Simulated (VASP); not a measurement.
# Settings for BeTe: rigid-band doping

BeTe, F-43m (no. 216), 2 atoms in the cell. PBEsol, rigid bands at a fixed Fermi level; PAW potentials Te, Be (PBE set). VASP 6.6.1.

Wanted: carrier densities within 10 %.

Carrier densities: for Fermi levels at -0.1, 0 and 0.05 eV from the valence top, then at -0.05, 0 and 0.1 eV from the conduction bottom; negative numbers are holes.

POSCAR:
```
BeTe
1.0
    0.0000000000      2.7700000000      2.7700000000
    2.7700000000      0.0000000000      2.7700000000
    2.7700000000      2.7700000000      0.0000000000
Te Be
1 1
Direct
    0.7500000000      0.7500000000      0.7500000000
    0.0000000000      0.0000000000      0.0000000000
```

The series start from k mesh: 15 × 15 × 15; Cutoff ENCUT (eV): 400. Each series keeps the choices made before it, and each single choice may use up half of a tolerance.

## k mesh

| k mesh | Carrier densities, largest deviation | Time (s) |
|---|---|---|
| 7 × 7 × 7 | 3126 % | 14 |
| 10 × 10 × 10 | 459 % | 16 |
| 15 × 15 × 15 | 235 % | 21 |
| 20 × 20 × 20 | 31 % | 32 |
| 27 × 27 × 27 | 16 % | 57 |
| 36 × 36 × 36 (reference) | 0 % | 133 |

## Cutoff ENCUT (eV)

| Cutoff ENCUT (eV) | Carrier densities, largest deviation | Time (s) |
|---|---|---|
| 250 | 0.82 % | 60 |
| 300 | 0.071 % | 66 |
| 350 | 0.16 % | 72 |
| 400 | 0.098 % | 133 |
| 500 | 0.069 % | 158 |
| 600 | 0.12 % | 145 |
| 750 (reference) | 0 % | 233 |

## Question

The rows run from the loosest to the tightest. For each series: choose the loosest value from which every tighter one stays within half of the tolerance.

## Answer

- k mesh: 36 × 36 × 36, the tightest run, since the next looser one already misses (convergence isn't shown beyond it)
- Cutoff ENCUT (eV): 250

## All choices together

| Input | Carrier densities, largest deviation | Time (s) |
|---|---|---|
| the mesh of a ground-state run (naive) | 3125 % | 14 |
| chosen settings | 0.82 % | 60 |
| reference settings throughout | 0 % | 233 |

The chosen settings stay within the tolerance of the reference run, but the reference itself isn't shown to be converged in: k mesh.

Values of the reference run: Carrier densities: -2.44e20, -2.88e19, -5.1e18, 3.22e18, 1.7e19, 1.42e20 cm^-3.

## The input

INCAR.step1:
```
SYSTEM = BeTe
PREC = Accurate ; ENCUT = 250
EDIFF = 1E-6 ; ISMEAR = 0
SIGMA = 0.02 ; LASPH = .TRUE.
LREAL = .FALSE. ; ALGO = Normal
NELM = 120 ; LWAVE = .FALSE.
LCHARG = .TRUE. ; NBANDS = 11
KPAR = 2 ; GGA = PS
```

INCAR.step2, as INCAR.step1 but for:
```
- LWAVE = .FALSE.
- LCHARG = .TRUE.
+ LCHARG = .FALSE.
+ ISTART = 0
+ LWAVE = .TRUE.
+ ICHARG = 11
```

INCAR.step3:
```
SYSTEM = BeTe
PREC = Accurate ; ENCUT = 250
EDIFF = 1E-6 ; ISMEAR = -1
SIGMA = 0.02585 ; LASPH = .TRUE.
LREAL = .FALSE. ; ALGO = None
NELM = 1 ; LCHARG = .FALSE.
NBANDS = 11 ; GGA = PS
ISTART = 1 ; LWAVE = .FALSE.
ICHARG = 11 ; KPAR = 2
EFERMI = 5.4716
```

INCAR.step4, as INCAR.step3 but for:
```
- EFERMI = 5.4716
+ EFERMI = 5.5716
```

INCAR.step5 to INCAR.step8 change the same tags: EFERMI = 5.6216, 7.2492, 7.2992, 7.3992.

KPOINTS.step1:
```
k-points
0
Gamma
  7 7 7
```

KPOINTS.step2:
```
Automatic mesh
0
Gamma
  36 36 36
  0 0 0
```

Commands (each step's output is kept before the next begins):
```
cat potpaw_PBE.64/Te/POTCAR potpaw_PBE.64/Be/POTCAR > POTCAR
cp INCAR.step1 INCAR
cp KPOINTS.step1 KPOINTS
mpirun -np 2 vasp_std > vasp.out
cp INCAR.step2 INCAR
cp KPOINTS.step2 KPOINTS
mpirun -np 2 vasp_std > vasp.out
cp INCAR.step3 INCAR
mpirun -np 2 vasp_std > vasp.out
cp INCAR.step4 INCAR
mpirun -np 2 vasp_std > vasp.out
cp INCAR.step5 INCAR
mpirun -np 2 vasp_std > vasp.out
cp INCAR.step6 INCAR
mpirun -np 2 vasp_std > vasp.out
cp INCAR.step7 INCAR
mpirun -np 2 vasp_std > vasp.out
cp INCAR.step8 INCAR
mpirun -np 2 vasp_std > vasp.out
```

The chosen input took VASP 6.6.1 60 s on 2 cores (Intel Xeon Platinum 8488C (Sapphire Rapids)), a shared host.
